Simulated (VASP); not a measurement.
# Co3W (Pm-3m) in VASP: single point with PBEsol

Aim: the single point of Co3W with PBEsol.

Program: VASP 6.6.1. These are calculated values, not measurements. Logs are shortened: lines on timing, memory, paths and dates and some standing lists are left out, and cuts for length are marked.

**1. The cell of the first run**

The structure is cubic, space group Pm-3m (No. 221). Conventional cell: a = 3.637 Å, b = 3.637 Å, c = 3.637 Å, α = 90.00°, β = 90.00°, γ = 90.00°. Within 3.4 Å of W (site symmetry m-3m) lie 12 Co at 2.57 Å. Within 3.4 Å of Co (site symmetry 4/mmm) lie 4 W at 2.57 Å and 8 Co at 2.57 Å.

**2. Single point, PBEsol, collinear spin, ferromagnetic start (volume scaled by 1.06)**

File INCAR:

```
SYSTEM = Co3W
PREC = Accurate
ENCUT = 520
EDIFF = 1E-6
ISMEAR = -1
SIGMA = 0.05
LREAL = .False.
LASPH = .True.
NELM = 150
ALGO = Normal
ISIF = 2
LWAVE = .False.
LCHARG = .True.
ISPIN = 2
MAGMOM = 0 2 2 2
LORBIT = 11
LMAXMIX = 4
GGA = PS
LELF = .True.
LVHAR = .True.
NBANDS = 32
```

File KPOINTS:

```
Automatic mesh
0
Gamma
  8 8 8
  0 0 0
```

File POSCAR:

```
Co3W
1.0
    3.6368294536      0.0000000000      0.0000000000
    0.0000000000      3.6368294536      0.0000000000
    0.0000000000      0.0000000000      3.6368294536
W Co
1 3
Direct
    0.0000000000      0.0000000000      0.0000000000
    0.0000000000      0.5000000000      0.5000000000
    0.5000000000      0.0000000000      0.5000000000
    0.5000000000      0.5000000000      0.0000000000
```

Potentials or basis: VASP PAW PBE potentials, release 64 (W_sv, Co).

Command:

```sh
> cat potpaw_PBE.64/W_sv/POTCAR potpaw_PBE.64/Co/POTCAR > POTCAR
> mpirun -np 1 vasp_std > vasp.out
```

OUTCAR:

```text
SYSTEM = Co3W
   PREC = Accurate
   ENCUT = 520
   EDIFF = 1E-6
   ISMEAR = -1
   LREAL = .False.
   LASPH = .True.
   NELM = 150
   ISIF = 2
   ISPIN = 2
   LORBIT = 11
   GGA = PS

 ion  position               nearest neighbor table
   1  0.000  0.000  0.000-   2 2.57   3 2.57   4 2.57   2 2.57   3 2.57   2 2.57   4 2.57   2 2.57
                             3 2.57   4 2.57   3 2.57   4 2.57
   2  0.000  0.500  0.500-   1 2.57   3 2.57   4 2.57   1 2.57   4 2.57   1 2.57   3 2.57   1 2.57
                             3 2.57   4 2.57   4 2.57   3 2.57
   3  0.500  0.000  0.500-   1 2.57   2 2.57   4 2.57   1 2.57   4 2.57   2 2.57   4 2.57   4 2.57
                             1 2.57   2 2.57   1 2.57   2 2.57
   4  0.500  0.500  0.000-   1 2.57   2 2.57   3 2.57   2 2.57   3 2.57   1 2.57   3 2.57   3 2.57
                             1 2.57   2 2.57   2 2.57   1 2.57

  LATTYP: Found a simple cubic cell.
 ALAT       =     3.6368294536

  Lattice vectors:

 A1 = (   3.6368294536,   0.0000000000,   0.0000000000)
 A2 = (   0.0000000000,   3.6368294536,   0.0000000000)
 A3 = (   0.0000000000,   0.0000000000,   3.6368294536)

Analysis of symmetry for initial positions (statically):
=====================================================================
 Subroutine PRICEL returns:
 Original cell was already a primitive cell.

 Routine SETGRP: Setting up the symmetry group for a
 simple cubic supercell.

 Subroutine GETGRP returns: Found 48 space group operations
 (whereof 48 operations were pure point group operations)
 out of a pool of 48 trial point group operations.

The static configuration has the point symmetry O_h .

Analysis of symmetry for dynamics (positions and initial velocities):
=====================================================================
 Subroutine PRICEL returns:
 Original cell was already a primitive cell.

 Routine SETGRP: Setting up the symmetry group for a
 simple cubic supercell.

 Subroutine GETGRP returns: Found 48 space group operations
 (whereof 48 operations were pure point group operations)
 out of a pool of 48 trial point group operations.

The dynamic configuration has the point symmetry O_h .

Analysis of structural, dynamic, and magnetic symmetry:
=====================================================================
 Subroutine PRICEL returns:
 Original cell was already a primitive cell.

 Routine SETGRP: Setting up the symmetry group for a
 simple cubic supercell.

 Subroutine GETGRP returns: Found 48 space group operations
 (whereof 48 operations were pure point group operations)
 out of a pool of 48 trial point group operations.

The overall configuration has the point symmetry O_h .

 Subroutine INISYM returns: Found 48 space group operations
 (whereof 48 operations are pure point group operations),
 and found     1 'primitive' translations

----------------------------------------------------------------------------------------

                                     Primitive cell

  volume of cell :      48.1026

  direct lattice vectors                    reciprocal lattice vectors
     3.636829454  0.000000000  0.000000000     0.274964777  0.000000000  0.000000000
     0.000000000  3.636829454  0.000000000     0.000000000  0.274964777  0.000000000
     0.000000000  0.000000000  3.636829454     0.000000000  0.000000000  0.274964777

  length of vectors
     3.636829454  3.636829454  3.636829454     0.274964777  0.274964777  0.274964777

  position of ions in fractional coordinates (direct lattice)
     0.000000000  0.000000000  0.000000000
     0.000000000  0.500000000  0.500000000
     0.500000000  0.000000000  0.500000000
     0.500000000  0.500000000  0.000000000

  ion indices of the primitive-cell ions
   primitive index   ion index
                 1           1
                 2           2
                 3           3
                 4           4

----------------------------------------------------------------------------------------

 KPOINTS: Automatic mesh

Automatic generation of k-mesh.
 Grid dimensions read from file:
 generate k-points for:    8    8    8

 Generating k-lattice:

  Cartesian coordinates                     Fractional coordinates (reciprocal lattice)
     0.034370597  0.000000000  0.000000000     0.125000000  0.000000000  0.000000000
     0.000000000  0.034370597  0.000000000     0.000000000  0.125000000  0.000000000
     0.000000000  0.000000000  0.034370597     0.000000000  0.000000000  0.125000000

  Length of vectors
     0.034370597  0.034370597  0.034370597

  Shift w.r.t. Gamma in fractional coordinates (k-lattice)
     0.000000000  0.000000000  0.000000000

 Subroutine IBZKPT returns following result:
 ===========================================

 Found     35 irreducible k-points:

 Following reciprocal coordinates:
            Coordinates               Weight
  0.000000  0.000000  0.000000      1.000000
  0.125000  0.000000  0.000000      6.000000
  0.250000  0.000000  0.000000      6.000000
  0.375000  0.000000  0.000000      6.000000
  0.500000  0.000000  0.000000      3.000000
  0.125000  0.125000  0.000000     12.000000
[... 16 lines left out ...]
  0.375000  0.375000  0.125000     24.000000
  0.500000  0.375000  0.125000     24.000000
 [... further k-points ...]
   k-points           NKPTS =     35   k-points in BZ     NKDIM =     35   number of bands    NBANDS=     32
   number of dos      NEDOS =    301   number of ions     NIONS =      4
   total plane-waves  NPLWV =  21952
   dimension x,y,z NGX =    28 NGY =   28 NGZ =   28
   dimension x,y,z NGXF=    56 NGYF=   56 NGZF=   56
   ions per type =               1   3
   NGX,Y,Z   is equivalent  to a cutoff of  12.80, 12.80, 12.80 a.u.
   NGXF,Y,Z  is equivalent  to a cutoff of  25.60, 25.60, 25.60 a.u.
 SYSTEM =  Co3W
   PREC   = accura    normal or accurate (medium, high low for compatibility)
   ISTART =      0    job   : 0-new  1-cont  2-samecut
   ICHARG =      2    charge: 1-file 2-atom 10-const
   ISPIN  =      2    spin polarized calculation?
   LNONCOLLINEAR =      F non collinear calculations
   LSORBIT =      F    spin-orbit coupling
   LASPH  =      T    aspherical Exc in radial PAW
   ENCUT  =  520.0 eV  38.22 Ry    6.18 a.u.   6.76  6.76  6.76*2*pi/ulx,y,z
   NELM   =    150;   NELMIN=  2; NELMDL= -5     # of ELM steps
   EDIFF  = 0.1E-05   stopping-criterion for ELM
   LREAL  =      F    real-space projection
   EDIFFG = 0.1E-04   stopping-criterion for IOM
   NSW    =      0    number of steps for IOM
   IBRION =     -1    ionic relax: 0-MD 1-quasi-New 2-CG
   NFREE  =      0    steps in history (QN), initial steepest desc. (CG)
   ISIF   =      2    stress and relaxation
   ISYM   =      2    0-nonsym 1-usesym 2-fastsym
   POTIM  = 0.5000    time-step for ionic-motion
   TEBEG  =    0.0;   TEEND  =   0.0 temperature during run
   PSTRESS=    0.0 pullay stress
   NELECT =      41.0000    total number of electrons
   NUPDOWN=      -1.0000    fix difference up-down
   EMIN   =  10.00;   EMAX   =-10.00  energy-range for DOS
   EFERMI =   0.00;   METHOD = LEGACY
   ISMEAR =    -1;   SIGMA  =   0.05  broadening in eV -4-tet -1-fermi 0-gaus
   EFERMI_NEDOS =   21; number of points for ismear=-14 and -15
   IALGO  =     38    algorithm
   IMIX   =      4    mixing-type and parameters
     AMIX     =   0.40;   BMIX     =  1.00
     AMIX_MAG =   1.60;   BMIX_MAG =  1.00
  volume/ion in A,a.u.               =      12.03        81.15
  Fermi-wavevector in a.u.,A,eV,Ry     =   1.552196  2.933225 32.780679  2.409312
  Thomas-Fermi vector in A             =   2.656606
   LORBIT       =     11    0 simple, 1 ext, 2 COOP (PROOUT), +10 PAW based schemes
   GGA     = PS    functional components
   LHFCALC =     F    Hartree Fock is set to
   AEXX    =    0.0000 exact exchange contribution
   IVDW    =     0    specifies the selected vdW correction
   LEPSILON=     F    determine dielectric tensor
   LRPA    =     F    only Hartree local field effects (RPA)
 spin polarized calculation
  energy-cutoff  :      520.00
  volume of cell :       48.10
 maximum number of plane-waves:      1328
 NGX is ok and might be reduce to    28
   NGX = 13   NGY = 13   NGZ = 13

 number of electron      41.0000013 magnetization       0.7345891

 Free energy of the ion-electron system (eV)
  ---------------------------------------------------
  ext. energy  EPLUGINS =         0.00000000
  ---------------------------------------------------
  free energy    TOTEN  =       -37.19769703 eV

  energy without entropy =      -37.17599737  energy(sigma->0) =      -37.18684720

 E-fermi :  10.5115     XC(G=0): -13.6821

 val. band max:       10.5027450364   @ k =   0.5000   0.1250   0.0000
 cond. band min:      10.5160935605   @ k =   0.5000   0.5000   0.2500
 fundamental gap:      0.0133485241
 Fermi energy:        10.5115306578

 spin component 1

 k-point     1 :       0.0000    0.0000    0.0000
  band No.  band energies     occupation
      1     -63.9682      1.00000
      2     -28.1101      1.00000
      3     -28.1101      1.00000
      4     -28.1101      1.00000
      5       1.3420      1.00000
      6       4.9409      1.00000
[... 24 lines left out ...]
     31      22.5205      0.00000
     32      22.5205      0.00000

 k-point     2 :       0.1250    0.0000    0.0000
  band No.  band energies     occupation
      1     -63.9679      1.00000
      2     -28.1187      1.00000
      3     -28.1104      1.00000
      4     -28.1104      1.00000
      5       1.5629      1.00000
      6       5.0659      1.00000
[... 24 lines left out ...]
     31      22.7439      0.00000
     32      22.7439      0.00000
[... 733 lines left out ...]
     31      21.5320      0.00000
     32      22.8063      0.00000

 k-point    24 :       0.5000    0.3750    0.1250
  band No.  band energies     occupation
      1     -63.9657      1.00000
      2     -28.1588      1.00000
      3     -28.1509      1.00000
      4     -28.1186      1.00000
      5       5.4278      1.00000
      6       5.4434      1.00000
[... 24 lines left out ...]
     31      21.8712      0.00000
     32      22.9089      0.00000

 [... further k-points ...]

 spin component 2

 k-point     1 :       0.0000    0.0000    0.0000
  band No.  band energies     occupation
      1     -64.0253      1.00000
      2     -28.1863      1.00000
      3     -28.1863      1.00000
      4     -28.1863      1.00000
      5       1.3112      1.00000
      6       4.9899      1.00000
[... 24 lines left out ...]
     31      22.5146      0.00000
     32      22.5146      0.00000

 k-point     2 :       0.1250    0.0000    0.0000
  band No.  band energies     occupation
      1     -64.0250      1.00000
      2     -28.1950      1.00000
      3     -28.1866      1.00000
      4     -28.1866      1.00000
      5       1.5322      1.00000
      6       5.1148      1.00000
[... 24 lines left out ...]
     31      22.7419      0.00000
     32      22.7419      0.00000
[... 733 lines left out ...]
     31      21.5728      0.00000
     32      22.8474      0.00000

 k-point    24 :       0.5000    0.3750    0.1250
  band No.  band energies     occupation
      1     -64.0228      1.00000
      2     -28.2351      1.00000
      3     -28.2272      1.00000
      4     -28.1948      1.00000
      5       5.4250      1.00000
      6       5.4423      1.00000
[... 24 lines left out ...]
     31      21.9466      0.00000
     32      22.9204      0.00000

 [... further k-points ...]

------------------------ aborting loop because EDIFF is reached ----------------------------------------

  FORCE on cell =-STRESS in cart. coord.  units (eV):
  Direction    XX          YY          ZZ          XY          YZ          ZX
  --------------------------------------------------------------------------------------
  -------------------------------------------------------------------------------------
  Total       -5.6557498     -5.6557498     -5.6557498     -0.0000000     -0.0000000      0.0000000
  in kB     -188.3787721   -188.3787721   -188.3787721     -0.0000000     -0.0000000      0.0000000
  external PRESSURE =    -188.3787721 kB  Pullay stress =       0.0000000 kB

 VOLUME and BASIS-vectors are now :
 -----------------------------------------------------------------------------
  energy-cutoff  :      520.00
  volume of cell :       48.10
      direct lattice vectors                 reciprocal lattice vectors
     3.636829454  0.000000000  0.000000000     0.274964777  0.000000000  0.000000000
     0.000000000  3.636829454  0.000000000     0.000000000  0.274964777  0.000000000
     0.000000000  0.000000000  3.636829454     0.000000000  0.000000000  0.274964777

 POSITION                                       TOTAL-FORCE (eV/Angst)
 -----------------------------------------------------------------------------------
      0.00000      0.00000      0.00000         0.000000      0.000000      0.000000
      0.00000      1.81841      1.81841         0.000000      0.000000      0.000000
      1.81841      0.00000      1.81841         0.000000      0.000000      0.000000
      1.81841      1.81841      0.00000         0.000000      0.000000      0.000000
 -----------------------------------------------------------------------------------
    total drift:                                0.000000      0.000000      0.000000

  FREE ENERGIE OF THE ION-ELECTRON SYSTEM (eV)
  ---------------------------------------------------
  free  energy   TOTEN  =       -37.1976970342 eV

  energy  without entropy=      -37.1759973695  energy(sigma->0) =      -37.18684720

 total charge

# of ion       s       p       d       tot
------------------------------------------
    1        2.435   6.306   3.219  11.959
    2        0.489   0.547   7.331   8.366
    3        0.489   0.547   7.331   8.366
    4        0.489   0.547   7.331   8.366
--------------------------------------------------
tot          3.901   7.945  25.211  37.058

 magnetization (x)

# of ion       s       p       d       tot
------------------------------------------
    1       -0.004  -0.012  -0.119  -0.136
    2       -0.003  -0.012   0.319   0.305
    3       -0.003  -0.012   0.319   0.305
    4       -0.003  -0.012   0.319   0.305
--------------------------------------------------
tot         -0.013  -0.047   0.839   0.779
```

Wall time 2 min (1 thread of Intel Xeon Platinum 8259CL at 2.50GHz (Skylake/Cascade Lake), shared host); peak memory 0.23 GiB.

What came out:

```
Free energy                                           : -37.1977 eV
Pressure                                              : -18.8 GPa
Net moment                                            : 0.73 μB per cell
Site moments                                          : W -0.14; Co +0.30 μB
Valence electrons inside the program's atomic spheres : W 11.96; Co 8.37
```

Caveat: the PAW data sets were made with another functional, which shifts forces and pressure a little; spin-orbit coupling is left out, which moves the levels of the heavy elements.
